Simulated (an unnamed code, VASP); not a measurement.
# ZrS2: VASP beside the unnamed code, part 2 of 3

Aim: how closely do two programs agree when they are given the same cell, functional and k mesh?  The cell comes out of the VASP series on this material, whose earlier steps may have relaxed, scaled or displaced it; both programs get it as it stands.

VASP 6.6.1 and the unnamed code.

So far: Starting point; the unnamed code: zone-centre phonons, LDA.

**3. VASP: zone-centre phonons, LDA**

Level of this step: LDA; plane waves and PAW (Zr_sv, S) (VASP).

The same cell, functional (in two slightly different forms) and mesh now go to VASP, with its own data sets and cutoff.

Lines of VASP's logs that name or quote its potential files are left out.

INCAR reads:

```
SYSTEM = ZrS2
PREC = Accurate
ENCUT = 400
EDIFF = 1E-08
NELM = 100
ISMEAR = 0
SIGMA = 0.05
LREAL = .FALSE.
ALGO = Normal
GGA = CA
NBANDS = 18
LORBIT = 11
LWAVE = .FALSE.
LCHARG = .FALSE.
KPAR = 2
IBRION = 8
LEPSILON = .TRUE.
ISIF = 2
```

POSCAR reads:

```
ZrS2
1.0
    3.5966048044      0.0000000000      0.0000000000
   -1.7983024022      3.1147511279      0.0000000000
    0.0000000000      0.0000000000      5.6381055781
Zr S
1 2
Direct
    0.0000000000      0.0000000000      0.0000000000
    0.6666666700      0.3333333300      0.7424126878
    0.3333333300      0.6666666700      0.2575873122
```

KPOINTS reads:

```
Automatic mesh
0
Gamma
7 7 4
0 0 0
```

Potentials, in the order of the species: Zr_sv and S (LDA family, release 64).

On the command line:

```sh
> mpirun -np 2 vasp_std
```

The log of the run:

```text
[banner, memory and clock lines left out]
running    2 mpi-ranks, on    1 nodes
 distrk:  each k-point on    1 cores,    2 groups
 distr:  one band on    1 cores,    1 groups

 POSCAR found type information on POSCAR ZrS
 POSCAR found :  2 types and       3 ions
 LDA part: xc-table for (Slater(with rela. corr.)+CA(PZ))
 , standard interpolation
 POSCAR, INCAR and KPOINTS ok, starting setup
 FFT: planning ... GRIDC
 FFT: planning ... GRID_SOFT
 FFT: planning ... GRID
 WAVECAR not read
 entering main loop
       N       E                     dE             d eps       ncg     rms          rms(c)
DAV:   1     0.139593101839E+03    0.13959E+03   -0.10656E+04  1008   0.102E+03
DAV:   2    -0.174763065004E+02   -0.15707E+03   -0.15411E+03  1306   0.266E+02
DAV:   3    -0.251862094761E+02   -0.77099E+01   -0.76849E+01  1700   0.539E+01
DAV:   4    -0.253288795059E+02   -0.14267E+00   -0.14256E+00  1400   0.672E+00
DAV:   5    -0.253322272282E+02   -0.33477E-02   -0.33473E-02  1544   0.863E-01    0.176E+01
DAV:   6    -0.234891137706E+02    0.18431E+01   -0.61337E+00  1172   0.140E+01    0.844E+00
DAV:   7    -0.233989083792E+02    0.90205E-01   -0.57937E-01  1412   0.422E+00    0.387E+00
DAV:   8    -0.233930754506E+02    0.58329E-02   -0.84801E-02  1314   0.168E+00    0.721E-01
DAV:   9    -0.233914089824E+02    0.16665E-02   -0.10121E-02  1160   0.692E-01    0.448E-01
DAV:  10    -0.233914844247E+02   -0.75442E-04   -0.18227E-03  1344   0.316E-01    0.307E-01
DAV:  11    -0.233914232463E+02    0.61178E-04   -0.13150E-04  1262   0.912E-02    0.600E-02
DAV:  12    -0.233914236674E+02   -0.42117E-06   -0.28834E-05  1252   0.347E-02    0.273E-02
DAV:  13    -0.233914224397E+02    0.12278E-05   -0.66459E-06  1128   0.150E-02    0.796E-03
DAV:  14    -0.233914224235E+02    0.16133E-07   -0.26931E-07  1524   0.293E-03    0.249E-03
DAV:  15    -0.233914224119E+02    0.11614E-07   -0.22993E-08  1006   0.923E-04    0.816E-04
DAV:  16    -0.233914224123E+02   -0.41769E-09   -0.80265E-09   682   0.515E-04
   1 F= -.23391422E+02 E0= -.23391422E+02  d E =-.116738E-11
 Linear response reoptimize wavefunctions to high precision
DAV:   1    -0.233914224124E+02   -0.62300E-10   -0.10140E-09   756   0.215E-04
DAV:   2    -0.233914224124E+02    0.50022E-11   -0.15611E-10   622   0.774E-05
 Linear response G [H, r] |phi>, progress :
  Direction:   1
       N       E                     dE             d eps       ncg     rms
RMM:   1    -0.931325631119E+02   -0.93133E+02    0.69335E+02  2143   0.164E+02
RMM:   2    -0.898819901255E+02    0.32506E+01   -0.33224E+01  1934   0.315E+01
RMM:   3    -0.917429818554E+02   -0.18610E+01   -0.10779E+01  2398   0.112E+01
RMM:   4    -0.921182942772E+02   -0.37531E+00   -0.32189E+00  2485   0.537E+00
RMM:   5    -0.921933670394E+02   -0.75073E-01   -0.65013E-01  2511   0.230E+00
RMM:   6    -0.922090526246E+02   -0.15686E-01   -0.13141E-01  2542   0.980E-01
RMM:   7    -0.922120431085E+02   -0.29905E-02   -0.26256E-02  2554   0.384E-01
RMM:   8    -0.922124480082E+02   -0.40490E-03   -0.17930E-02  2582   0.170E-01
RMM:   9    -0.922125870386E+02   -0.13903E-03    0.78237E-03  2594   0.777E-02
RMM:  10    -0.922125969011E+02   -0.98625E-05   -0.18891E-02  2614   0.390E-02
RMM:  11    -0.922126000071E+02   -0.31060E-05    0.23049E-02  2590   0.209E-02
RMM:  12    -0.922126042711E+02   -0.42641E-05    0.27482E-03  2533   0.125E-02
RMM:  13    -0.922125996085E+02    0.46626E-05    0.27062E-03  2486   0.865E-03
RMM:  14    -0.922126009576E+02   -0.13491E-05    0.48137E-05  2428   0.679E-03
RMM:  15    -0.922125976674E+02    0.32903E-05    0.50550E-04  2378   0.588E-03
RMM:  16    -0.922125991573E+02   -0.14899E-05   -0.19360E-04  2293   0.540E-03
RMM:  17    -0.922125975888E+02    0.15685E-05   -0.14886E-04  2222   0.517E-03
RMM:  18    -0.922125994418E+02   -0.18530E-05   -0.21124E-04  2125   0.506E-03
RMM:  19    -0.922125987803E+02    0.66144E-06   -0.11021E-04  2055   0.500E-03
 Linear response G [H, r] |phi>, progress :
  Direction:   2
       N       E                     dE             d eps       ncg     rms
RMM:   1    -0.904367495119E+02   -0.90437E+02    0.73249E+02  2184   0.165E+02
RMM:   2    -0.929447462289E+02   -0.25080E+01   -0.37621E+01  1972   0.320E+01
RMM:   3    -0.947597995922E+02   -0.18151E+01   -0.11509E+01  2416   0.114E+01
RMM:   4    -0.951151449353E+02   -0.35535E+00   -0.29770E+00  2532   0.527E+00
RMM:   5    -0.951878207978E+02   -0.72676E-01   -0.60641E-01  2534   0.225E+00
RMM:   6    -0.952015980103E+02   -0.13777E-01   -0.13701E-01  2586   0.973E-01
RMM:   7    -0.952040055659E+02   -0.24076E-02   -0.25158E-02  2587   0.382E-01
RMM:   8    -0.952045255754E+02   -0.52001E-03   -0.19475E-03  2627   0.167E-01
RMM:   9    -0.952046364973E+02   -0.11092E-03   -0.17054E-02  2664   0.735E-02
RMM:  10    -0.952046413058E+02   -0.48085E-05   -0.13248E-02  2676   0.362E-02
RMM:  11    -0.952046466570E+02   -0.53512E-05   -0.26765E-03  2675   0.190E-02
[...]
RMM:  14    -0.123172370789E+01   -0.12651E-04   -0.19598E-04  2367   0.160E-03    0.467E-04
RMM:  15    -0.123171604345E+01    0.76644E-05   -0.33402E-05  2280   0.114E-03    0.189E-04
RMM:  16    -0.123171446881E+01    0.15746E-05    0.26991E-05  2354   0.662E-04    0.986E-05
RMM:  17    -0.123171517819E+01   -0.70937E-06   -0.45326E-05  2265   0.485E-04    0.254E-05
[...]
first order change of Fermi-energy   0.89829E-01
 force on displaced ion       1 direction 1 :  -3.634   0.000   0.000
 Born effective charge ion    1 direction 1 :   7.577   0.000   0.000
 Linear response progress:
  Degree of freedom:   2/  4
       N       E                     dE             d eps       ncg     rms          rms(c)
RMM:   1    -0.788789811700E+00   -0.78879E+00    0.31169E+00  1148   0.148E+01
RMM:   2    -0.738289647136E+00    0.50500E-01   -0.17489E-01  1618   0.254E+00    0.234E-01
RMM:   3    -0.741039574687E+00   -0.27499E-02   -0.43555E-02  1985   0.782E-01    0.117E-01
RMM:   4    -0.744238638742E+00   -0.31991E-02   -0.12140E-02  2306   0.280E-01    0.938E-02
RMM:   5    -0.744485178475E+00   -0.24654E-03   -0.19078E-04  2341   0.629E-02    0.500E-02
RMM:   6    -0.744532313787E+00   -0.47135E-04   -0.53620E-05  2236   0.340E-02    0.604E-03
RMM:   7    -0.744520427537E+00    0.11886E-04   -0.16907E-05  2462   0.142E-02    0.311E-03
RMM:   8    -0.744505646544E+00    0.14781E-04   -0.75747E-06  2587   0.874E-03    0.121E-03
RMM:   9    -0.744513106970E+00   -0.74604E-05   -0.59224E-06  2417   0.452E-03    0.252E-04
RMM:  10    -0.744510953217E+00    0.21538E-05   -0.25901E-06  2596   0.273E-03    0.181E-04
RMM:  11    -0.744510017362E+00    0.93586E-06   -0.10301E-05  2571   0.192E-03    0.760E-05
RMM:  12    -0.744509333135E+00    0.68423E-06   -0.34616E-06  2596   0.142E-03    0.583E-05
RMM:  13    -0.744508689388E+00    0.64375E-06   -0.64095E-06  2582   0.112E-03    0.309E-05
RMM:  14    -0.744508002835E+00    0.68655E-06   -0.29579E-06  2550   0.910E-04    0.225E-05
[...]
RMM:  25    -0.744507405033E+00    0.14812E-06   -0.49894E-07  2438   0.251E-04    0.498E-05
RMM:  26    -0.744507009782E+00    0.39525E-06   -0.19437E-07  2593   0.243E-04    0.224E-05
RMM:  27    -0.744506866079E+00    0.14370E-06   -0.29370E-07  2479   0.222E-04    0.109E-05
RMM:  28    -0.744506804843E+00    0.61236E-07   -0.94930E-08  2608   0.206E-04    0.811E-06
RMM:  29    -0.744506790397E+00    0.14446E-07   -0.25885E-07  2377   0.194E-04    0.102E-05
RMM:  30    -0.744506862740E+00   -0.72343E-07   -0.85785E-08  2359   0.187E-04    0.183E-05
RMM:  31    -0.744506744671E+00    0.11807E-06   -0.17590E-07  2340   0.181E-04    0.111E-05
RMM:  32    -0.744506739902E+00    0.47693E-08   -0.11426E-08  2469   0.174E-04    0.798E-06
 first order change of Fermi-energy  -0.39501E+00
 force on displaced ion       1 direction 3 :   0.000  -0.000 -14.778
 Born effective charge ion    1 direction 3 :   0.000   0.000   2.298
 Linear response progress:
  Degree of freedom:   3/  4
       N       E                     dE             d eps       ncg     rms          rms(c)
RMM:   1    -0.115373909911E+00   -0.11537E+00   -0.12693E-01  9182   0.177E+00
RMM:   2    -0.102424636080E+00    0.12949E-01   -0.10471E-02  7047   0.521E-01    0.137E-01
RMM:   3    -0.102911271366E+00   -0.48664E-03   -0.11894E-03  7415   0.175E-01    0.672E-02
RMM:   4    -0.103453578176E+00   -0.54231E-03   -0.45700E-04  7467   0.933E-02    0.185E-02
RMM:   5    -0.103463611258E+00   -0.10033E-04   -0.12533E-04  8611   0.363E-02    0.130E-02
RMM:   6    -0.103467138286E+00   -0.35270E-05   -0.84914E-05  8828   0.151E-02    0.413E-03
RMM:   7    -0.103477443393E+00   -0.10305E-04   -0.18892E-05  8813   0.665E-03    0.232E-03
RMM:   8    -0.103485805494E+00   -0.83621E-05   -0.10508E-05  8896   0.345E-03    0.547E-04
RMM:   9    -0.103482099133E+00    0.37064E-05   -0.90185E-07  9087   0.163E-03    0.366E-04
RMM:  10    -0.103483374972E+00   -0.12758E-05   -0.86522E-06  9109   0.882E-04    0.120E-04
RMM:  11    -0.103483731366E+00   -0.35639E-06   -0.40848E-07  9473   0.484E-04    0.722E-05
RMM:  12    -0.103483866978E+00   -0.13561E-06   -0.16443E-06  8938   0.296E-04    0.114E-05
RMM:  13    -0.103483903150E+00   -0.36172E-07   -0.43718E-07  9452   0.202E-04    0.110E-05
RMM:  14    -0.103483952444E+00   -0.49294E-07   -0.52720E-07  9237   0.157E-04    0.496E-06
RMM:  15    -0.103483968240E+00   -0.15796E-07   -0.15290E-07  9482   0.134E-04    0.356E-06
RMM:  16    -0.103483950474E+00    0.17766E-07   -0.15170E-07  9197   0.122E-04    0.228E-06
RMM:  17    -0.103483974179E+00   -0.23705E-07   -0.42736E-08  9119   0.116E-04    0.517E-07
RMM:  18    -0.103483951447E+00    0.22732E-07    0.99252E-09  8533   0.113E-04    0.644E-07
RMM:  19    -0.103483951938E+00   -0.49135E-09    0.35552E-08  8053   0.111E-04    0.780E-07
 first order change of Fermi-energy  -0.84031E-01
 force on displaced ion       2 direction 1 :  -4.719  -0.002  -0.002
 Born effective charge ion    2 direction 1 :  -3.938   0.000   0.000
 Linear response progress:
  Degree of freedom:   4/  4
       N       E                     dE             d eps       ncg     rms          rms(c)
RMM:   1    -0.136139732140E+00   -0.13614E+00   -0.12055E-01  2525   0.176E+00
RMM:   2    -0.121848398883E+00    0.14291E-01   -0.10422E-02  1907   0.512E-01    0.242E-01
RMM:   3    -0.122152255109E+00   -0.30386E-03   -0.12313E-03  1974   0.176E-01    0.141E-01
RMM:   4    -0.122404732192E+00   -0.25248E-03   -0.27367E-04  2129   0.705E-02    0.618E-02
RMM:   5    -0.122558937917E+00   -0.15421E-03   -0.67284E-05  2212   0.357E-02    0.135E-02
RMM:   6    -0.122532278704E+00    0.26659E-04   -0.17389E-05  2308   0.156E-02    0.636E-03
RMM:   7    -0.122522499812E+00    0.97789E-05   -0.52314E-06  2337   0.773E-03    0.250E-03
RMM:   8    -0.122526286077E+00   -0.37863E-05   -0.13497E-05  2405   0.343E-03    0.911E-04
RMM:   9    -0.122527265279E+00   -0.97920E-06    0.37179E-06  2417   0.161E-03    0.401E-04
RMM:  10    -0.122528528318E+00   -0.12630E-05    0.49820E-06  2376   0.952E-04    0.252E-04
RMM:  11    -0.122527961109E+00    0.56721E-06    0.26356E-06  2440   0.525E-04    0.845E-05
RMM:  12    -0.122528076464E+00   -0.11535E-06    0.32427E-07  2459   0.303E-04    0.536E-05
RMM:  13    -0.122528097032E+00   -0.20568E-07    0.50721E-07  2548   0.196E-04    0.257E-05
RMM:  14    -0.122528072538E+00    0.24494E-07   -0.11967E-07  2422   0.143E-04    0.125E-05
RMM:  15    -0.122528115753E+00   -0.43215E-07    0.53944E-08  2421   0.127E-04    0.251E-06
RMM:  16    -0.122528120202E+00   -0.44490E-08    0.10682E-08  2463   0.112E-04    0.131E-06
 first order change of Fermi-energy  -0.83542E+01
 force on displaced ion       2 direction 3 :   0.000   0.000  -9.790
 Born effective charge ion    2 direction 3 :   0.000   0.000  -1.155
 Born effective charges drift removed
 Linear response finished
```

(Part 2 of 3 ends here.)

[Lines on the potential files, build, host, timing and source positions are cut from VASP's logs without a mark.]

[Logs are printed without paths, hosts, clocks, repeated set-up lines and the standing remarks that a program may print on its own settings, such as how far it seeks lower states.]

[Hosts, paths, dates, database ids (printed as entryN), source tags and the programs' standing remarks are cut or masked in the printed files.]
